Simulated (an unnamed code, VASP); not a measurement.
## Bi (Bismuth) in two plane-wave programs

Aim: how closely do two programs agree when they are given the same cell, functional and k mesh? The cell is taken from a series of runs on this material, whose earlier steps may have relaxed, scaled, displaced or heated it; both programs get it as it stands.

Method: plane waves, with VASP 6.6.1 beside it; PBEsol, in the unnamed code.

## (1) Starting point

It takes space group R-3m (No. 166, trigonal). Conventional cell: a = 4.571 Å, b = 4.571 Å, c = 11.511 Å, α = 90.00°, β = 90.00°, γ = 120.00°. Nearest to Bi lie 6 Bi at 3.09 to 3.45 Å.

## (2) the unnamed code: zone-centre phonons, PBEsol

The unnamed code runs on its PAW soft_1 files.

Second derivatives magnify differences that forces hide, and they need a tight electronic threshold.

input.yaml

```yaml
crystal:
  lattice:
    - [2.2853989115, 1.3194756768, 3.8369284077]
    - [-2.2853989115, 1.3194756768, 3.8369284077]
    - [0.0, -2.6389513535, 3.8369284078]
  atoms:
    - { symbol: Bi, position: [0.2367535431, 0.2367535431, 0.2367535431] }
    - { symbol: Bi, position: [0.7632464569, 0.7632464569, 0.7632464569] }
kpoints:
  mp_grid: { grid: [12, 12, 12] }
hamiltonian:
  xc: pbesol
  pseudopotentials: { kind: paw, paw: { folder: soft_1 }, xc_functional: pbe }
scf:
  occupations: { method: methfessel_paxton, width: 0.2 }
output:
  eigenvalues: true
phonons:
  method: dfpt
```

The run is started by

```
dft run input.yaml --threads 4 --pin off --max-ram 10240MiB --backend cpu --events-out ev --progress --plain --runs-dir out
```

Numbers of over 12 decimals in the logs are rounded to 6 here.

Output:

```text
Engine: dft, aarch64-unknown-linux-gnu
Pseudopotentials: kind: paw
Pseudopotential: Bi, paw, valence charge 15, recommended cutoff 420 eV (normal), soft_1/Bi.paw
Functional definition: PBEsol
  exchange = pbesol_x
  correlation = pbesol_c
Crystal: 2 atoms, lattice volume = 69.422 Å³
Basis set: ecut = 420 eV, 1381 PW (Γ), exchange–correlation on 64×64×64 points (8 copies of the dense FFT grid, shifted against one another)
Bands: 19, of which v1, the nominal top of the filled ones, is band 15 counted from 1 (14 counted from 0)
Symmetry: 12 space group operations
k-points: 476 of 1728 (irreducible under 2 space group operations, time reversal used)
Non-local potential: Bi, projectors of the file, l = 0: 2, l = 1: 2, l = 2: 2, l = 3: 1
PAW form: soft (Blöchl's): semilocal exchange-correlation on the pseudo side does not see the compensation charge
PAW frozen core: Bi, regenerated for the run's functional, and the local potential with it (the file was generated under x = pbe(κ = 0.804, μ = 0.219515), c = pbe(β = 0.066725))
PAW one-centre angular grid: Bi, 590 points (default); XC on 64 Gauss nodes
Initial density: superposition of atomic densities (chi_scale 0.1, normalization cell)
Initial wavefunctions: pseudopotential atomic-orbital guess
Functional: x = pbesol(κ = 0.804, μ = 0.123457), c = pbesol(β = 0.046)
SCF iter   1: F=—  HF=-24488.941066 eV  |F-HF|=—  |Δ(HF+E_count)|=         —  Δρ=1.10e-2  dr2=7.08e-2  ethr=3.10e-3  ⟨swp⟩=5.4  Hψ=43496  notcnv=0
preconditioner: auto → Kerker (q_TF=auto, 2.372 Å⁻¹)  [metal: Δε(μ)=0.043 eV  Ē_g=20.187 eV  σ=0.200 eV  W_gap=0.18  n_scr=14 (ndim 8)  ℏωp=24.4 eV  f_vac=0.000  D(μ)=0.21/eV (n_scr^D=0)]
SCF iter   2: F=—  HF=-24488.932080 eV  |F-HF|=—  |Δ(HF+E_count)|=   8.99e-3  S|Δr|=    0.00e0  Δρ=7.06e-3  dr2=3.04e-2  ethr=2.36e-4  ⟨swp⟩=1.0  Hψ=12852  notcnv=0
SCF iter   3: F=—  HF=-24488.928365 eV  |F-HF|=—  |Δ(HF+E_count)|=   3.72e-3  S|Δr|=    0.00e0  Δρ=8.36e-4  dr2=6.76e-4  ethr=1.01e-4  ⟨swp⟩=2.0  Hψ=16188  notcnv=0
SCF iter   4: F=—  HF=-24488.928320 eV  |F-HF|=—  |Δ(HF+E_count)|=   4.50e-5  S|Δr|=    0.00e0  Δρ=3.55e-4  dr2=1.02e-4  ethr=2.25e-6  ⟨swp⟩=2.0  Hψ=16190  notcnv=0
SCF iter   5: F=—  HF=-24488.928304 eV  |F-HF|=—  |Δ(HF+E_count)|=   1.66e-5  S|Δr|=    0.00e0  Δρ=1.29e-4  dr2=2.16e-5  ethr=3.40e-7  ⟨swp⟩=2.0  Hψ=14984  notcnv=0
SCF iter   6: F=—  HF=-24488.928302 eV  |F-HF|=—  |Δ(HF+E_count)|=   1.82e-6  S|Δr|=    0.00e0  Δρ=3.29e-5  dr2=1.27e-6  ethr=7.20e-8  ⟨swp⟩=2.0  Hψ=11492  notcnv=0
SCF iter   7: F=—  HF=-24488.928300 eV  |F-HF|=—  |Δ(HF+E_count)|=   1.56e-6  S|Δr|=    0.00e0  Δρ=5.62e-6  dr2=4.60e-8  ethr=4.24e-9  ⟨swp⟩=2.9  Hψ=16218  notcnv=0
SCF iter   8: F=—  HF=-24488.928300 eV  |F-HF|=—  |Δ(HF+E_count)|=   1.06e-9  S|Δr|=    0.00e0  Δρ=1.49e-6  dr2=2.32e-9  ethr=1.53e-10  ⟨swp⟩=2.1  Hψ=11680  notcnv=0
SCF iter   9: F=—  HF=-24488.928300 eV  |F-HF|=—  |Δ(HF+E_count)|=  3.78e-10  S|Δr|=    0.00e0  Δρ=2.65e-7  dr2=4.46e-11  ethr=7.72e-12  ⟨swp⟩=2.3  Hψ=15743  notcnv=0
SCF iter  10: F=-24488.928300 eV  HF=-24488.928300 eV  |F-HF|=3.64e-12  |Δ(HF+E_count)|=  2.18e-11  S|Δr|=    0.00e0  Δρ=5.52e-8  dr2=2.48e-12  ethr=1.00e-12  ⟨swp⟩=5.6  Hψ=35375  notcnv=0
SCF 1 converged in 10 iterations: F = -24488.928300 eV  dr2 = 2.48e-12
  greatest PAW one-centre occupation: 0.988 electrons in one spin orbital (limit 2), on the Bi atom at site 1 (counted from 0), in its partial waves of l = 2
DFPT response loops at Γ: preconditioner auto → Kerker (q_TF=auto, 2.372 Å⁻¹) (partly filled bands, converged f_vac=0.000); β = 1.00, the filter's whole step (`scf.mixing.beta` (0.50) is not read by the response loops under this deck's `scf.mixing.preconditioner`; to damp them name `kerker` or `kerker_dos`, under which they read `scf.mixing.beta`, and type it under 1.00, their step now; both keys bind the ground state too); Broyden in place of MSR1
SCF converged after 10 iterations
Stability not checked: this state was not tested for a lower state beside it, because cold or Methfessel-Paxton smearing, or corrected tetrahedra, fill the levels in a way that the test cannot read (fill_not_monotonic; see scf.lower_state_search)
Free energy (F): -24488.928300 eV
Harris-Foulkes:  -24488.928300 eV  (|F-HF|=3.64e-12)
Internal energy: -24488.930120 eV  (E = F + TS)
E sigma→0 (E₀):  -24488.928755 eV
Entropy (-TS):   0.001820 eV (0.910 meV/atom)
Fermi energy:    9.730864 eV
--- Per-component energies (eV) ---
  E_band       = -215.483058
  E_kinetic    = 508.421128
  E_local      = -2688.386482  (includes V_loc(G=0)·N_el)
  E_nonlocal   = 820.613069
  E_hartree    = 998.515561
  E_xc         = -300.468683
  E_vxc        = -261.453554  (∫ρ·V_xc dr)
  E_paw        = -21019.161260  (= ΣΔE_a)
  E_vpaw       = -591.708749  (= ΣTr[D̂ρ^β])
  E_aug_tail   = 0.000395  (compensation charges beyond the density's cutoff)
  E_ewald      = -2808.643437
  E_core_change = 0.179589  (= ΣΔE_core)
  E_smearing   = 0.001820  (= −TS)
  E_closure    = 0.000000  (closes the sum)
  Σ components = -24488.928300   (vs F -24488.928300, Δ=0.00e0)
--- Band table (eV; the first three rows and the last of 476) ---
  k-point 0: bands = [... 11 lower, 2.3248, 8.4186, 8.4582, 8.4582, 12.4742, 12.8136, 12.8136, 15.3402]
  k-point 1: bands = [... 11 lower, 2.1619, 8.4387, 8.4646, 8.4940, 12.3068, 12.4766, 12.6208, 14.9328]
  k-point 2: bands = [... 11 lower, 1.7158, 8.4713, 8.4883, 8.6055, 11.6703, 11.9980, 12.1445, 14.7184]
  k-point 475: bands = [... 11 lower, -0.3475, 8.8054, 9.1609, 9.1609, 10.1995, 10.1995, 10.2285, 17.0542]
--- Phonons (Γ-DFPT): 2 representative perturbations + reference, on 476 of 1728 k-points (Σ response iterations 6) ---
  k mesh reduced under 2 symmetry operations, with k and −k counted as one. Each operation leaves every solved perturbation unchanged. A smaller set is not used because it would not reduce the number of displacements times k-points to solve
  ASR residual: 2.629e-5 → 0.000e0 eV/Å²; symmetrization residual: 1.223e-5 eV/Å²
  ASR residual per site (eV/Å²): 2.63e-5 2.63e-5
  Γ frequencies (cm⁻¹): 0.00 0.00 0.00 58.48 58.48 96.28
  non-analytic LO–TO correction: not included (Born effective charges unavailable; polar crystals: no LO–TO splitting at Γ)
```

It took 44 s on 4 threads of Arm Neoverse V1, shared host; peak memory 1.8 GiB.

## (3) VASP: zone-centre phonons, PBEsol

The same cell, functional, mesh and smearing now go to VASP, with its own data sets.

Lines of VASP's logs that name or quote its potential files are left out.

INCAR

```
SYSTEM = Bi
PREC = Accurate
ENCUT = 500
EDIFF = 1E-08
NELM = 120
ISMEAR = 1
SIGMA = 0.2
LREAL = .FALSE.
ALGO = Normal
GGA = PS
NBANDS = 21
LORBIT = 11
LWAVE = .FALSE.
LCHARG = .FALSE.
ISIF = 2
IBRION = 8
LASPH = .TRUE.
GGA_COMPAT = .FALSE.
KPAR = 2
```

POSCAR

```
Bi
1.0
    2.2853989115      1.3194756768      3.8369284077
   -2.2853989115      1.3194756768      3.8369284077
    0.0000000000     -2.6389513535      3.8369284078
Bi
2
Direct
    0.2367535431      0.2367535431      0.2367535431
    0.7632464569      0.7632464569      0.7632464569
```

KPOINTS

```
Automatic mesh
0
Gamma
12 12 12
0 0 0
```

Potentials, in the order of the species: Bi_d (PBE family, release 64).

The run is started by

```
mpirun -np 2 vasp_std
```

Output:

```text
[banner, memory and clock lines left out]
running    2 mpi-ranks, on    1 nodes
 distrk:  each k-point on    1 cores,    2 groups
 distr:  one band on    1 cores,    1 groups

 POSCAR found type information on POSCAR Bi
 POSCAR found :  1 types and       2 ions
|                                                                             |
|               ----> ADVICE to this user running VASP <----                  |
|                                                                             |
|     You enforced a specific xc type in the INCAR file but a different       |
|     [... a line on the potential file left out ...]
|     I HOPE YOU KNOW WHAT YOU ARE DOING!                                     |
|                                                                             |

 LDA part: xc-table for (Slater+PW92), standard interpolation
 POSCAR, INCAR and KPOINTS ok, starting setup
 FFT: planning ... GRIDC
 FFT: planning ... GRID_SOFT
 FFT: planning ... GRID
 WAVECAR not read
 entering main loop
       N       E                     dE             d eps       ncg     rms          rms(c)
DAV:   1     0.299405765714E+03    0.29941E+03   -0.16053E+04  7943   0.168E+03
DAV:   2     0.162732057150E+02   -0.28313E+03   -0.27720E+03  8033   0.438E+02
DAV:   3    -0.774730462759E+01   -0.24021E+02   -0.23705E+02  9408   0.145E+02
DAV:   4    -0.857820128368E+01   -0.83090E+00   -0.83041E+00  9426   0.297E+01
DAV:   5    -0.861627885019E+01   -0.38078E-01   -0.38077E-01 11238   0.566E+00    0.103E+00
DAV:   6    -0.860568000652E+01    0.10599E-01   -0.21489E-02 10245   0.168E+00    0.600E-01
DAV:   7    -0.860167116053E+01    0.40088E-02   -0.13052E-02 10152   0.138E+00    0.120E-01
DAV:   8    -0.860162136230E+01    0.49798E-04   -0.14099E-03  9171   0.478E-01    0.158E-02
DAV:   9    -0.860162706525E+01   -0.57030E-05   -0.60717E-05 11907   0.718E-02    0.728E-03
DAV:  10    -0.860162660636E+01    0.45889E-06   -0.24991E-06  9705   0.115E-02    0.144E-03
DAV:  11    -0.860162672978E+01   -0.12341E-06   -0.28665E-07 10801   0.456E-03    0.689E-04
DAV:  12    -0.860162668148E+01    0.48292E-07   -0.47592E-08  7766   0.267E-03    0.222E-04
DAV:  13    -0.860162672735E+01   -0.45864E-07   -0.91428E-09  5364   0.120E-03    0.562E-05
DAV:  14    -0.860162673038E+01   -0.30282E-08   -0.15139E-09  5029   0.457E-04
   1 F= -.86016267E+01 E0= -.86022380E+01  d E =0.183394E-02
 Linear response reoptimize wavefunctions to high precision
DAV:   1    -0.860162673257E+01   -0.21932E-08   -0.55202E-10  5344   0.297E-04
DAV:   2    -0.860162673261E+01   -0.35470E-10   -0.19516E-10  4749   0.152E-04
 Linear response DOF=           2
 Linear response progress:
  Degree of freedom:   1/  2
       N       E                     dE             d eps       ncg     rms          rms(c)
RMM:   1    -0.329202886467E+00   -0.32920E+00    0.21246E-01 48398   0.837E+00
RMM:   2    -0.337815119582E+00   -0.86122E-02   -0.19773E-02 62328   0.117E+00    0.439E-02
RMM:   3    -0.338024013123E+00   -0.20889E-03   -0.16750E-03 67007   0.328E-01    0.253E-02
RMM:   4    -0.337907105097E+00    0.11691E-03   -0.13133E-04 68811   0.101E-01    0.591E-03
RMM:   5    -0.337911122465E+00   -0.40174E-05   -0.16682E-05 65061   0.326E-02    0.231E-03
RMM:   6    -0.337916470892E+00   -0.53484E-05   -0.17542E-06 67917   0.144E-02    0.964E-04
RMM:   7    -0.337915621704E+00    0.84919E-06   -0.45532E-07 67682   0.462E-03    0.309E-04
RMM:   8    -0.337911350585E+00    0.42711E-05    0.18336E-06 68776   0.168E-03    0.103E-04
RMM:   9    -0.337909754223E+00    0.15964E-05   -0.41913E-07 69853   0.721E-04    0.258E-05
RMM:  10    -0.337909740453E+00    0.13770E-07    0.11273E-07 72204   0.345E-04    0.172E-05
RMM:  11    -0.337909561658E+00    0.17879E-06    0.13256E-07 70888   0.201E-04    0.929E-06
RMM:  12    -0.337909201074E+00    0.36058E-06    0.14065E-07 69097   0.129E-04    0.492E-06
RMM:  13    -0.337909318489E+00   -0.11741E-06    0.81486E-08 69676   0.900E-05    0.319E-06
RMM:  14    -0.337909239661E+00    0.78828E-07    0.60274E-08 70277   0.721E-05    0.105E-06
RMM:  15    -0.337909208666E+00    0.30996E-07    0.39936E-08 74739   0.638E-05    0.291E-07
RMM:  16    -0.337909211096E+00   -0.24301E-08    0.34429E-08 58386   0.594E-05    0.377E-07
 first order change of Fermi-energy  -0.14359E-04
 force on displaced ion       1 direction 1 :  -1.298   0.000   0.000
 Linear response progress:
  Degree of freedom:   2/  2
       N       E                     dE             d eps       ncg     rms          rms(c)
RMM:   1    -0.329366539759E+00   -0.32937E+00    0.25032E-01 10532   0.852E+00
RMM:   2    -0.337843658868E+00   -0.84771E-02   -0.18892E-02 13577   0.116E+00    0.384E-02
RMM:   3    -0.337947270761E+00   -0.10361E-03   -0.15693E-03 14606   0.318E-01    0.216E-02
RMM:   4    -0.337745350768E+00    0.20192E-03   -0.13113E-04 14771   0.103E-01    0.550E-03
RMM:   5    -0.337754902653E+00   -0.95519E-05   -0.16276E-05 15121   0.310E-02    0.319E-03
RMM:   6    -0.337768926359E+00   -0.14024E-04   -0.26997E-06 14034   0.138E-02    0.779E-04
RMM:   7    -0.337770528569E+00   -0.16022E-05   -0.34714E-07 14813   0.451E-03    0.542E-04
RMM:   8    -0.337769209257E+00    0.13193E-05   -0.26317E-08 12940   0.165E-03    0.842E-05
RMM:   9    -0.337768789720E+00    0.41954E-06    0.64022E-09 15377   0.768E-04    0.461E-05
RMM:  10    -0.337768630311E+00    0.15941E-06    0.50288E-08 14977   0.289E-04    0.295E-05
RMM:  11    -0.337768541493E+00    0.88817E-07   -0.13619E-08 14684   0.166E-04    0.675E-06
RMM:  12    -0.337768590360E+00   -0.48867E-07   -0.16120E-08 15772   0.104E-04    0.227E-06
RMM:  13    -0.337768593936E+00   -0.35760E-08   -0.79987E-09 15728   0.736E-05    0.930E-07
 first order change of Fermi-energy   0.28615E+00
 force on displaced ion       1 direction 3 :   0.000  -0.000  -3.573
 Linear response finished
```

Parts of OUTCAR (step 3):

```text
ion  position               nearest neighbor table
   1  0.237  0.237  0.237-   2 3.09   2 3.09   2 3.09   2 3.45   2 3.45   2 3.45
   2  0.763  0.763  0.763-   1 3.09   1 3.09   1 3.09   1 3.45   1 3.45   1 3.45

  LATTYP: Found a trigonal (rhomboedric) cell.
 ALAT       =     4.6568319545
 COS(alpha) =     0.5183041604

 Subroutine GETGRP returns: Found 12 space group operations
 (whereof 12 operations were pure point group operations)

The static configuration has the point symmetry D_3d.

 Found    189 irreducible k-points:

   k-points           NKPTS =    189   k-points in BZ     NKDIM =    189   number of bands    NBANDS=     21

   dimension x,y,z NGX =    36 NGY =   36 NGZ =   36
   dimension x,y,z NGXF=    72 NGYF=   72 NGZF=   72

   ENCUT  =  500.0 eV  36.75 Ry    6.06 a.u.   8.49  8.49  8.49*2*pi/ulx,y,z

   NELECT =      30.0000    total number of electrons

 k-points in reciprocal lattice and weights: Automatic mesh
   0.00000000  0.00000000  0.00000000       0.001
   0.08333333  0.00000000  0.00000000       0.003
   0.16666667  0.00000000  0.00000000       0.003
   0.25000000  0.00000000  0.00000000       0.003
   0.33333333  0.00000000  0.00000000       0.003
   0.41666667  0.00000000  0.00000000       0.003
   0.50000000  0.00000000  0.00000000       0.002
   0.08333333  0.08333333  0.00000000       0.003
   0.16666667  0.08333333  0.00000000       0.007
[...]
-0.41666667  0.50000000  0.41666667       0.003
   0.50000000  0.50000000  0.50000000       0.001

 average (electrostatic) potential at core
       1-104.2266       2-104.2266

  Total       -0.3494319     -0.3494319     -0.0319083      0.0000000      0.0000000      0.0000000
  in kB       -8.0644513     -8.0644513     -0.7364036      0.0000000      0.0000000      0.0000000
  external PRESSURE =      -5.6217688 kB  Pullay stress =       0.0000000 kB

  energy-cutoff  :      500.00
  volume of cell :       69.42
      direct lattice vectors                 reciprocal lattice vectors
     2.285398912  1.319475677  3.836928408     0.218780186  0.126312800  0.086875046
    -2.285398912  1.319475677  3.836928408    -0.218780186  0.126312800  0.086875046
     0.000000000 -2.638951353  3.836928408     0.000000000 -0.252625599  0.086875046

 POSITION                                       TOTAL-FORCE (eV/Angst)
 -----------------------------------------------------------------------------------
      0.00000      0.00000      2.72522         0.000000      0.000000      0.003212
      0.00000      0.00000      8.78557         0.000000     -0.000000     -0.003212
 -----------------------------------------------------------------------------------
    total drift:                                0.000000     -0.000000      0.000000

 Eigenvectors and eigenvalues of the dynamical matrix
 ----------------------------------------------------

   1 f  =    2.890940 THz    18.164310 2PiTHz   96.431368 cm-1    11.955960 meV
             X         Y         Z           dx          dy          dz
      0.000000  0.000000  2.725219     0.000000   -0.000000    0.707107
      0.000000  0.000000  8.785566    -0.000000    0.000000   -0.707107

   2 f  =    1.742763 THz    10.950101 2PiTHz   58.132309 cm-1     7.207484 meV
             X         Y         Z           dx          dy          dz
      0.000000  0.000000  2.725219    -0.000011    0.707107    0.000000
      0.000000  0.000000  8.785566     0.000011   -0.707107   -0.000000

   3 f  =    1.742763 THz    10.950101 2PiTHz   58.132309 cm-1     7.207484 meV
             X         Y         Z           dx          dy          dz
      0.000000  0.000000  2.725219     0.707107    0.000011    0.000000
      0.000000  0.000000  8.785566    -0.707107   -0.000011   -0.000000

   4 f  =    0.000000 THz     0.000000 2PiTHz    0.000001 cm-1     0.000000 meV
             X         Y         Z           dx          dy          dz
      0.000000  0.000000  2.725219     0.697434   -0.114741    0.020519
      0.000000  0.000000  8.785566     0.697434   -0.114741    0.020519

   5 f  =    0.000000 THz     0.000000 2PiTHz    0.000001 cm-1     0.000000 meV
             X         Y         Z           dx          dy          dz
      0.000000  0.000000  2.725219     0.115856    0.668721   -0.198468
      0.000000  0.000000  8.785566     0.115856    0.668721   -0.198468

   6 f/i=    0.000000 THz     0.000000 2PiTHz    0.000001 cm-1     0.000000 meV
             X         Y         Z           dx          dy          dz
      0.000000  0.000000  2.725219    -0.012800   -0.199115   -0.678373
      0.000000  0.000000  8.785566    -0.012800   -0.199115   -0.678373

 ELASTIC MODULI CONTR FROM IONIC RELAXATION (kBar)
 Direction    XX          YY          ZZ          XY          YZ          ZX
 --------------------------------------------------------------------------------
 XX        -148.8413     46.1779    -94.2771     -0.0000    215.3063      0.0000
 YY          46.1779   -148.8413    -94.2771      0.0000   -215.3063     -0.0000
 ZZ         -94.2771    -94.2771   -173.1516      0.0000      0.0000     -0.0000
 XY          -0.0000      0.0000      0.0000    -97.5096      0.0000    213.0992
 YZ         215.3063   -215.3063      0.0000      0.0000   -475.4076     -0.0000
 ZX           0.0000     -0.0000     -0.0000    213.0992     -0.0000   -465.7108
 --------------------------------------------------------------------------------
```

The PAW data sets were made with PBE, which is usual practice but a small mismatch for other functionals.

## (4) Differences

Known differences besides the potentials themselves: the cutoff is 420 eV in the unnamed code and 500 eV in VASP; the unnamed code makes its cores anew for this functional, VASP keeps those of its PBE data sets. Total energies have different zeros and are not compared.

The two programs side by side:

```
                  quantity  unnamed  VASP  difference
optical mode 1 to 2 (cm⁻¹)    58.5  58.1     +0.60 %
     optical mode 3 (cm⁻¹)    96.3  96.4     -0.16 %
```

Modes are paired by rising frequency, not by their patterns, so a pair may set unlike modes beside each other; they are those without the splitting of longitudinal modes.

## (5) Results

```
r.m.s. difference of the optical zone-centre modes, each program's sorted by frequency (zone-centre phonons, PBEsol) : 0.30 cm⁻¹
difference in optical mode 1 to 2 (zone-centre phonons, PBEsol)                                                      : +0.6 %
```

The r.m.s. difference of the optical zone-centre modes, each program's sorted by frequency is 0.30 cm⁻¹ (zone-centre phonons, PBEsol). Among the rows given in per cent, the largest difference of the zone-centre phonons, PBEsol pair is in optical mode 1 to 2, +0.6 %. Such differences can come from data sets, numerical settings and the points named under the comparisons, not from the functional's error against experiment.

[Lines on the potential files, build, host, timing and source positions are cut from VASP's logs without a mark.]

[Logs are printed without paths, hosts, clocks, repeated set-up lines and the standing remarks that a program may print on its own settings, such as how far it seeks lower states.]

[Hosts, paths, dates, database ids (printed as entryN), source tags and the programs' standing remarks are cut or masked in the printed files.]

[VASP runs that did not converge can be left out without a line of their own.]
